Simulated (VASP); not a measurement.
# NaMgF3 (Amm2) in VASP: further runs

One crystal, NaMgF3, is run at these levels: LDA; tasks: single point.

Program: VASP 6.6.1. These are calculated values, not measurements. Logs are shortened: lines on timing, memory, paths and dates and some standing lists are left out, and cuts for length are marked.

### 1 The cell of the first run

Symmetry: Amm2, No. 38, orthorhombic system. The conventional cell has a = 3.951 Å, b = 5.587 Å, c = 5.587 Å, α = 90.00°, β = 90.00°, γ = 90.00°. Na (site symmetry mm2) is surrounded by 12 F at 2.79 Å and 2 Mg at 3.07 Å. Mg (site symmetry mm2) has 2 F at 1.69 Å as nearest neighbours. F (site symmetry mm2) has 2 Mg at 2.03 Å as nearest neighbours. F (site symmetry m) has 1 Mg at 1.69 Å as nearest neighbours.

The cell comes from a database or a generator and needn't be the stable form of this composition.

### 2 Single point, LDA (atom 2 (Mg) moved by (-0.450, +0.000) A along [1 1 0] and z)

Contents of INCAR:

```
SYSTEM = NaMgF3
ALGO = Normal
EDIFF = 1E-6
ENCUT = 520
ISIF = 2
ISMEAR = 0
LASPH = .TRUE.
LCHARG = .TRUE.
LELF = .TRUE.
LREAL = .FALSE.
LVHAR = .TRUE.
LWAVE = .FALSE.
NBANDS = 23
NELM = 100
PREC = Accurate
SIGMA = 0.05
```

Contents of KPOINTS:

```
k-points
0
G
  6 6 6
  0 0 0
```

Contents of POSCAR:

```
NaMgF3
1.0
    3.9508390000      0.0000000000      0.0000000000
    0.0000000000      3.9508390000      0.0000000000
    0.0000000000      0.0000000000      3.9508390000
Na Mg F
1 1 3
Direct
    0.0000000000      0.0000000000      0.0000000000
    0.4194606382      0.4194606382      0.5000000000
    0.5000000000      0.5000000000      0.0000000000
    0.5000000000      0.0000000000      0.5000000000
    0.0000000000      0.5000000000      0.5000000000
```

Potentials or basis: VASP PAW LDA potentials, release 64 (Na_pv, Mg, F).

Run with:

```
cat potpaw_LDA.64/Na_pv/POTCAR potpaw_LDA.64/Mg/POTCAR potpaw_LDA.64/F/POTCAR > POTCAR
mpirun -np 1 vasp_std > vasp.out
```

OUTCAR:

```text
SYSTEM = NaMgF3
   EDIFF = 1E-6
   ENCUT = 520
   ISIF = 2
   ISMEAR = 0
   LASPH = .TRUE.
   LREAL = .FALSE.
   NELM = 100
   PREC = Accurate

 ion  position               nearest neighbor table
   1  0.000  0.000  0.000-   2 3.07   2 3.07
   2  0.419  0.419  0.500-   4 1.69   5 1.69   3 2.03   3 2.03   5 2.32   4 2.32   1 3.07   1 3.07

   3  0.500  0.500  0.000-   2 2.03   2 2.03
   4  0.500  0.000  0.500-   2 1.69   2 2.32
   5  0.000  0.500  0.500-   2 1.69   2 2.32

  LATTYP: Found a simple cubic cell.
 ALAT       =     3.9508390000

  Lattice vectors:

 A1 = (   3.9508390000,   0.0000000000,   0.0000000000)
 A2 = (   0.0000000000,   3.9508390000,   0.0000000000)
 A3 = (   0.0000000000,   0.0000000000,   3.9508390000)

Analysis of symmetry for initial positions (statically):
=====================================================================
 Subroutine PRICEL returns:
 Original cell was already a primitive cell.

 Routine SETGRP: Setting up the symmetry group for a
 simple cubic supercell.

 Subroutine GETGRP returns: Found  4 space group operations
 (whereof  4 operations were pure point group operations)
 out of a pool of 48 trial point group operations.

The static configuration has the point symmetry C_2v.

Analysis of symmetry for dynamics (positions and initial velocities):
=====================================================================
 Subroutine PRICEL returns:
 Original cell was already a primitive cell.

 Routine SETGRP: Setting up the symmetry group for a
 simple cubic supercell.

 Subroutine GETGRP returns: Found  4 space group operations
 (whereof  4 operations were pure point group operations)
 out of a pool of 48 trial point group operations.

The dynamic configuration has the point symmetry C_2v.

 Subroutine INISYM returns: Found  4 space group operations
 (whereof  4 operations are pure point group operations),
 and found     1 'primitive' translations

----------------------------------------------------------------------------------------

                                     Primitive cell

  volume of cell :      61.6692

  direct lattice vectors                    reciprocal lattice vectors
     3.950839000  0.000000000  0.000000000     0.253110795  0.000000000  0.000000000
     0.000000000  3.950839000  0.000000000     0.000000000  0.253110795  0.000000000
     0.000000000  0.000000000  3.950839000     0.000000000  0.000000000  0.253110795

  length of vectors
     3.950839000  3.950839000  3.950839000     0.253110795  0.253110795  0.253110795

  position of ions in fractional coordinates (direct lattice)
     0.000000000  0.000000000  0.000000000
     0.419460638  0.419460638  0.500000000
     0.500000000  0.500000000  0.000000000
     0.500000000  0.000000000  0.500000000
     0.000000000  0.500000000  0.500000000

  ion indices of the primitive-cell ions
   primitive index   ion index
                 1           1
                 2           2
                 3           3
                 4           4
                 5           5

----------------------------------------------------------------------------------------

 KPOINTS: k-points

Automatic generation of k-mesh.
 Grid dimensions read from file:
 generate k-points for:    6    6    6

 Generating k-lattice:

  Cartesian coordinates                     Fractional coordinates (reciprocal lattice)
     0.042185132  0.000000000  0.000000000     0.166666667  0.000000000  0.000000000
     0.000000000  0.042185132  0.000000000     0.000000000  0.166666667  0.000000000
     0.000000000  0.000000000  0.042185132     0.000000000  0.000000000  0.166666667

  Length of vectors
     0.042185132  0.042185132  0.042185132

  Shift w.r.t. Gamma in fractional coordinates (k-lattice)
     0.000000000  0.000000000  0.000000000

 Subroutine IBZKPT returns following result:
 ===========================================

 Found     52 irreducible k-points:

 Following reciprocal coordinates:
            Coordinates               Weight
  0.000000  0.000000  0.000000      1.000000
  0.166667  0.000000  0.000000      4.000000
  0.000000  0.000000  0.166667      2.000000
  0.333333  0.000000  0.000000      4.000000
  0.000000  0.000000  0.333333      2.000000
  0.500000  0.000000  0.000000      2.000000
[... 16 lines left out ...]
  0.333333  0.000000  0.500000      4.000000
  0.500000  0.500000  0.000000      1.000000
 [... further k-points ...]
   k-points           NKPTS =     52   k-points in BZ     NKDIM =     52   number of bands    NBANDS=     23
   number of dos      NEDOS =    301   number of ions     NIONS =      5
   total plane-waves  NPLWV =  27000
   dimension x,y,z NGX =    30 NGY =   30 NGZ =   30
   dimension x,y,z NGXF=    60 NGYF=   60 NGZF=   60
   ions per type =               1   1   3
   NGX,Y,Z   is equivalent  to a cutoff of  12.62, 12.62, 12.62 a.u.
   NGXF,Y,Z  is equivalent  to a cutoff of  25.25, 25.25, 25.25 a.u.
 SYSTEM =  NaMgF3
   PREC   = accura    normal or accurate (medium, high low for compatibility)
   ISTART =      0    job   : 0-new  1-cont  2-samecut
   ICHARG =      2    charge: 1-file 2-atom 10-const
   ISPIN  =      1    spin polarized calculation?
   LNONCOLLINEAR =      F non collinear calculations
   LSORBIT =      F    spin-orbit coupling
   LASPH  =      T    aspherical Exc in radial PAW
   ENCUT  =  520.0 eV  38.22 Ry    6.18 a.u.   7.35  7.35  7.35*2*pi/ulx,y,z
   NELM   =    100;   NELMIN=  2; NELMDL= -5     # of ELM steps
   EDIFF  = 0.1E-05   stopping-criterion for ELM
   LREAL  =      F    real-space projection
   EDIFFG = 0.1E-04   stopping-criterion for IOM
   NSW    =      0    number of steps for IOM
   IBRION =     -1    ionic relax: 0-MD 1-quasi-New 2-CG
   NFREE  =      0    steps in history (QN), initial steepest desc. (CG)
   ISIF   =      2    stress and relaxation
   ISYM   =      2    0-nonsym 1-usesym 2-fastsym
   POTIM  = 0.5000    time-step for ionic-motion
   TEBEG  =    0.0;   TEEND  =   0.0 temperature during run
   PSTRESS=    0.0 pullay stress
   NELECT =      30.0000    total number of electrons
   NUPDOWN=      -1.0000    fix difference up-down
   EMIN   =  10.00;   EMAX   =-10.00  energy-range for DOS
   EFERMI =   0.00;   METHOD = LEGACY
   ISMEAR =     0;   SIGMA  =   0.05  broadening in eV -4-tet -1-fermi 0-gaus
   EFERMI_NEDOS =   21; number of points for ismear=-14 and -15
   IALGO  =     38    algorithm
   IMIX   =      4    mixing-type and parameters
     AMIX     =   0.40;   BMIX     =  1.00
     AMIX_MAG =   1.60;   BMIX_MAG =  1.00
  volume/ion in A,a.u.               =      12.33        83.23
  Fermi-wavevector in a.u.,A,eV,Ry     =   1.287536  2.433090 22.555030  1.657748
  Thomas-Fermi vector in A             =   2.419544
   LORBIT       =      0    0 simple, 1 ext, 2 COOP (PROOUT), +10 PAW based schemes
   GGA     = CA    functional components
   LHFCALC =     F    Hartree Fock is set to
   AEXX    =    0.0000 exact exchange contribution
   IVDW    =     0    specifies the selected vdW correction
   LEPSILON=     F    determine dielectric tensor
   LRPA    =     F    only Hartree local field effects (RPA)
 non-spin polarized calculation
 Gauss-broadening in eV      SIGMA  =   0.05
  energy-cutoff  :      520.00
  volume of cell :       61.67
 maximum number of plane-waves:      1675
 NGX is ok and might be reduce to    30
   NGX = 15   NGY = 15   NGZ = 15

 number of electron      29.9999968 magnetization

 Free energy of the ion-electron system (eV)
  ---------------------------------------------------
  ext. energy  EPLUGINS =         0.00000000
  ---------------------------------------------------
  free energy    TOTEN  =       -25.45869951 eV

  energy without entropy =      -25.45869951  energy(sigma->0) =      -25.45869951

 E-fermi :  -1.8026     XC(G=0):  -9.8564

 val. band max:       -2.0344957110   @ k =   0.5000   0.5000   0.5000
 cond. band min:       3.4246105167   @ k =   0.0000   0.0000   0.0000
 fundamental gap:      5.4591062278
 Fermi energy:        -1.8026027926

 k-point     1 :       0.0000    0.0000    0.0000
  band No.  band energies     occupation
      1     -22.2540      2.00000
      2     -22.2509      2.00000
      3     -22.2332      2.00000
      4     -21.9945      2.00000
      5     -21.3002      2.00000
      6     -21.0150      2.00000
[... 15 lines left out ...]
     22      12.8753      0.00000
     23      14.0642      0.00000

 k-point     2 :       0.1667    0.0000    0.0000
  band No.  band energies     occupation
      1     -22.2775      2.00000
      2     -22.2536      2.00000
      3     -22.2394      2.00000
      4     -21.9187      2.00000
      5     -21.3273      2.00000
      6     -21.0219      2.00000
[... 15 lines left out ...]
     22      13.7611      0.00000
     23      14.0635      0.00000

 k-point     3 :       0.0000    0.0000    0.1667
  band No.  band energies     occupation
      1     -22.2954      2.00000
      2     -22.2499      2.00000
      3     -22.2329      2.00000
      4     -21.9190      2.00000
      5     -21.2985      2.00000
      6     -21.0442      2.00000
[... 15 lines left out ...]
     22      13.3617      0.00000
     23      14.0500      0.00000

 k-point     4 :       0.3333    0.0000    0.0000
  band No.  band energies     occupation
      1     -22.3207      2.00000
      2     -22.2529      2.00000
      3     -22.2397      2.00000
      4     -21.7579      2.00000
      5     -21.4139      2.00000
      6     -21.0328      2.00000
[... 15 lines left out ...]
     22      14.1762      0.00000
     23      14.2370      0.00000

 k-point     5 :       0.0000    0.0000    0.3333
  band No.  band energies     occupation
      1     -22.3494      2.00000
      2     -22.2490      2.00000
      3     -22.2321      2.00000
      4     -21.7829      2.00000
      5     -21.2940      2.00000
      6     -21.1147      2.00000
[... 15 lines left out ...]
     22      14.0311      0.00000
     23      14.0551      0.00000

 k-point     6 :       0.5000    0.0000    0.0000
  band No.  band energies     occupation
      1     -22.3377      2.00000
      2     -22.2525      2.00000
      3     -22.2395      2.00000
      4     -21.6155      2.00000
      5     -21.5248      2.00000
      6     -21.0370      2.00000
[... 15 lines left out ...]
     22      14.2264      0.00000
     23      14.2597      0.00000

 k-point     7 :       0.0000    0.0000    0.5000
  band No.  band energies     occupation
      1     -22.3701      2.00000
      2     -22.2486      2.00000
      3     -22.2317      2.00000
      4     -21.7104      2.00000
      5     -21.2916      2.00000
      6     -21.1602      2.00000
[... 353 lines left out ...]
     22      14.1931      0.00000
     23      14.9493      0.00000

 k-point    21 :       0.5000    0.3333    0.0000
  band No.  band energies     occupation
      1     -22.3039      2.00000
      2     -22.2746      2.00000
      3     -22.2514      2.00000
      4     -21.5259      2.00000
      5     -21.4835      2.00000
      6     -21.1322      2.00000
[... 15 lines left out ...]
     22      14.2790      0.00000
     23      14.6802      0.00000

 k-point    22 :       0.0000    0.5000    0.3333
  band No.  band energies     occupation
      1     -22.2945      2.00000
      2     -22.2885      2.00000
      3     -22.2378      2.00000
      4     -21.5766      2.00000
      5     -21.4841      2.00000
      6     -21.0936      2.00000
[... 15 lines left out ...]
     22      14.2496      0.00000
     23      14.8062      0.00000

 k-point    23 :       0.3333    0.0000    0.5000
  band No.  band energies     occupation
      1     -22.3187      2.00000
      2     -22.2700      2.00000
      3     -22.2368      2.00000
      4     -21.6260      2.00000
      5     -21.3987      2.00000
      6     -21.1263      2.00000
[... 15 lines left out ...]
     22      14.3492      0.00000
     23      14.7967      0.00000

 k-point    24 :       0.5000    0.5000    0.0000
  band No.  band energies     occupation
      1     -22.2978      2.00000
      2     -22.2805      2.00000
      3     -22.2510      2.00000
      4     -21.4814      2.00000
      5     -21.4713      2.00000
      6     -21.1773      2.00000
[... 15 lines left out ...]
     22      14.9469      0.00000
     23      15.1388      0.00000

 [... further k-points ...]

------------------------ aborting loop because EDIFF is reached ----------------------------------------

  FORCE on cell =-STRESS in cart. coord.  units (eV):
  Direction    XX          YY          ZZ          XY          YZ          ZX
  --------------------------------------------------------------------------------------
  -------------------------------------------------------------------------------------
  Total        2.4991209      2.4991209     -3.1687705     -2.0042328      0.0000000      0.0000000
  in kB       64.9276745     64.9276745    -82.3253103    -52.0703809      0.0000000      0.0000000
  external PRESSURE =      15.8433462 kB  Pullay stress =       0.0000000 kB

 VOLUME and BASIS-vectors are now :
 -----------------------------------------------------------------------------
  energy-cutoff  :      520.00
  volume of cell :       61.67
      direct lattice vectors                 reciprocal lattice vectors
     3.950839000  0.000000000  0.000000000     0.253110795  0.000000000  0.000000000
     0.000000000  3.950839000  0.000000000     0.000000000  0.253110795  0.000000000
     0.000000000  0.000000000  3.950839000     0.000000000  0.000000000  0.253110795

 POSITION                                       TOTAL-FORCE (eV/Angst)
 -----------------------------------------------------------------------------------
      0.00000      0.00000      0.00000        -0.339501     -0.339501      0.000000
      1.65722      1.65722      1.97542         4.000478      4.000478      0.000000
      1.97542      1.97542      0.00000        -0.364417     -0.364417      0.000000
      1.97542      0.00000      1.97542         0.274417     -3.570978      0.000000
      0.00000      1.97542      1.97542        -3.570978      0.274417      0.000000
 -----------------------------------------------------------------------------------
    total drift:                               -0.000215     -0.000215     -0.000000

  FREE ENERGIE OF THE ION-ELECTRON SYSTEM (eV)
  ---------------------------------------------------
  free  energy   TOTEN  =       -25.4586995148 eV

  energy  without entropy=      -25.4586995148  energy(sigma->0) =      -25.45869951
```

Wall time 59 s (1 thread of AMD EPYC 7R13 (Zen 3), shared host); peak memory 0.16 GiB.

Results:

```
Free energy            : -25.4587 eV
Pressure               : 1.6 GPa
Largest force          : 5.658 eV/Å
Band gap on the k mesh : 5.46 eV, indirect (least direct gap 5.88 eV)
```

Forces in eV/Å, atoms in the order of the input:
```
Na  -0.340 -0.340  0.000
Mg   4.000  4.000  0.000
F   -0.364 -0.364  0.000
F    0.274 -3.571  0.000
F   -3.571  0.274  0.000
```

Stress tensor (GPa, compression positive):
```
 6.49 -5.21  0.00
-5.21  6.49  0.00
 0.00  0.00 -8.23
```

Levels at points of the mesh, in eV from the valence-band top:
```
           k point  band 11  band 12  band 13  band 14  band 15  band 16  band 17  band 18  band 19  band 20
(0.00, 0.00, 0.00)    -0.85    -0.79    -0.49    -0.47    -0.42     5.46    12.20    12.81    12.98    14.53
(0.50, 0.00, 0.00)    -1.26    -1.23    -0.89    -0.61    -0.44     8.27     8.92    13.60    14.14    14.30
(0.00, 0.00, 0.50)    -1.11    -0.91    -0.84    -0.82    -0.70     8.43     8.78    13.65    14.14    14.39
(0.50, 0.50, 0.00)    -1.21    -1.18    -1.15    -1.04    -0.23     9.76    10.68    10.77    12.15    14.29
(0.00, 0.50, 0.50)    -1.44    -1.25    -0.96    -0.87    -0.03     9.88    10.49    10.75    12.38    14.54
(0.50, 0.50, 0.50)    -1.13    -0.93    -0.22    -0.03     0.00     9.65    12.06    12.19    12.41    12.70
```

Caveat: forces of over 1 eV/Å show positions far from the minimum, so gaps and moduli don't describe the material at rest.

### 3 Single point, LDA (atom 2 (Mg) moved by (-0.225, -0.450) A along [1 1 0] and z)

Contents of INCAR:

```
  PREC = Accurate
  ENCUT = 520
  EDIFF = 1E-6
  ISMEAR = 0
  SIGMA = 0.05
  LREAL = False
  LASPH = True
  NELM = 100
  ALGO = Normal
  ISIF = 2
  LWAVE = False
  LCHARG = True
  LELF = True
  LVHAR = True
  NBANDS = 23
```

Contents of KPOINTS:

```
regular mesh
0
Gamma
  6 6 6
```

Changes to POSCAR since step 2:

```diff
@@ -9,3 +9,3 @@
     0.0000000000      0.0000000000      0.0000000000
-    0.4194606382      0.4194606382      0.5000000000
+    0.4597303191      0.4597303191      0.3861001423
     0.5000000000      0.5000000000      0.0000000000
```

Potentials or basis: VASP PAW LDA potentials, release 64 (Na_pv, Mg, F).

Run with:

```
cat potpaw_LDA.64/Na_pv/POTCAR potpaw_LDA.64/Mg/POTCAR potpaw_LDA.64/F/POTCAR > POTCAR
mpirun -np 1 vasp_std > vasp.out
```

It took 64 s on 1 thread of AMD EPYC 7R13 (Zen 3), shared host; peak memory 0.18 GiB.

It converged, with:

```
Free energy            : -24.7883 eV
Pressure               : 5.7 GPa
Largest force          : 10.589 eV/Å
Band gap on the k mesh : 5.30 eV, indirect (least direct gap 5.76 eV)
```

Forces in eV/Å, atoms in the order of the input:
```
Na  -0.194 -0.194 -0.449
Mg   0.300  0.300 10.580
F    0.768  0.768 -9.296
F   -0.130 -0.744 -0.417
F   -0.744 -0.130 -0.417
```

Stress tensor (GPa, compression positive):
```
-5.39 -0.03 -4.16
-0.03 -5.39 -4.16
-4.16 -4.16 27.77
```

Levels at points of the mesh, in eV from the valence-band top:
```csv
k point,band 11,band 12,band 13,band 14,band 15,band 16,band 17,band 18,band 19,band 20
"(0.00, 0.00, 0.00)",-1.12,-0.75,-0.68,-0.49,-0.47,5.30,12.00,12.58,12.87,14.43
"(0.50, 0.00, 0.00)",-1.14,-1.08,-1.01,-0.99,-0.68,8.21,8.65,13.44,13.99,14.23
"(0.00, 0.00, 0.50)",-1.70,-1.70,-0.96,-0.51,-0.48,8.00,8.87,13.34,14.03,14.08
"(0.50, 0.50, 0.00)",-1.91,-1.10,-1.06,-0.91,-0.01,9.75,10.39,10.44,12.35,14.50
"(0.00, 0.50, 0.50)",-1.37,-1.25,-1.13,-1.01,-0.34,9.62,10.34,10.75,12.05,14.15
"(0.50, 0.50, 0.50)",-1.24,-0.95,-0.33,-0.32,0.00,9.47,11.91,11.97,12.23,12.66
```

Caveat: forces of over 1 eV/Å show positions far from the minimum, so gaps and moduli don't describe the material at rest. A k mesh can miss the band edges.
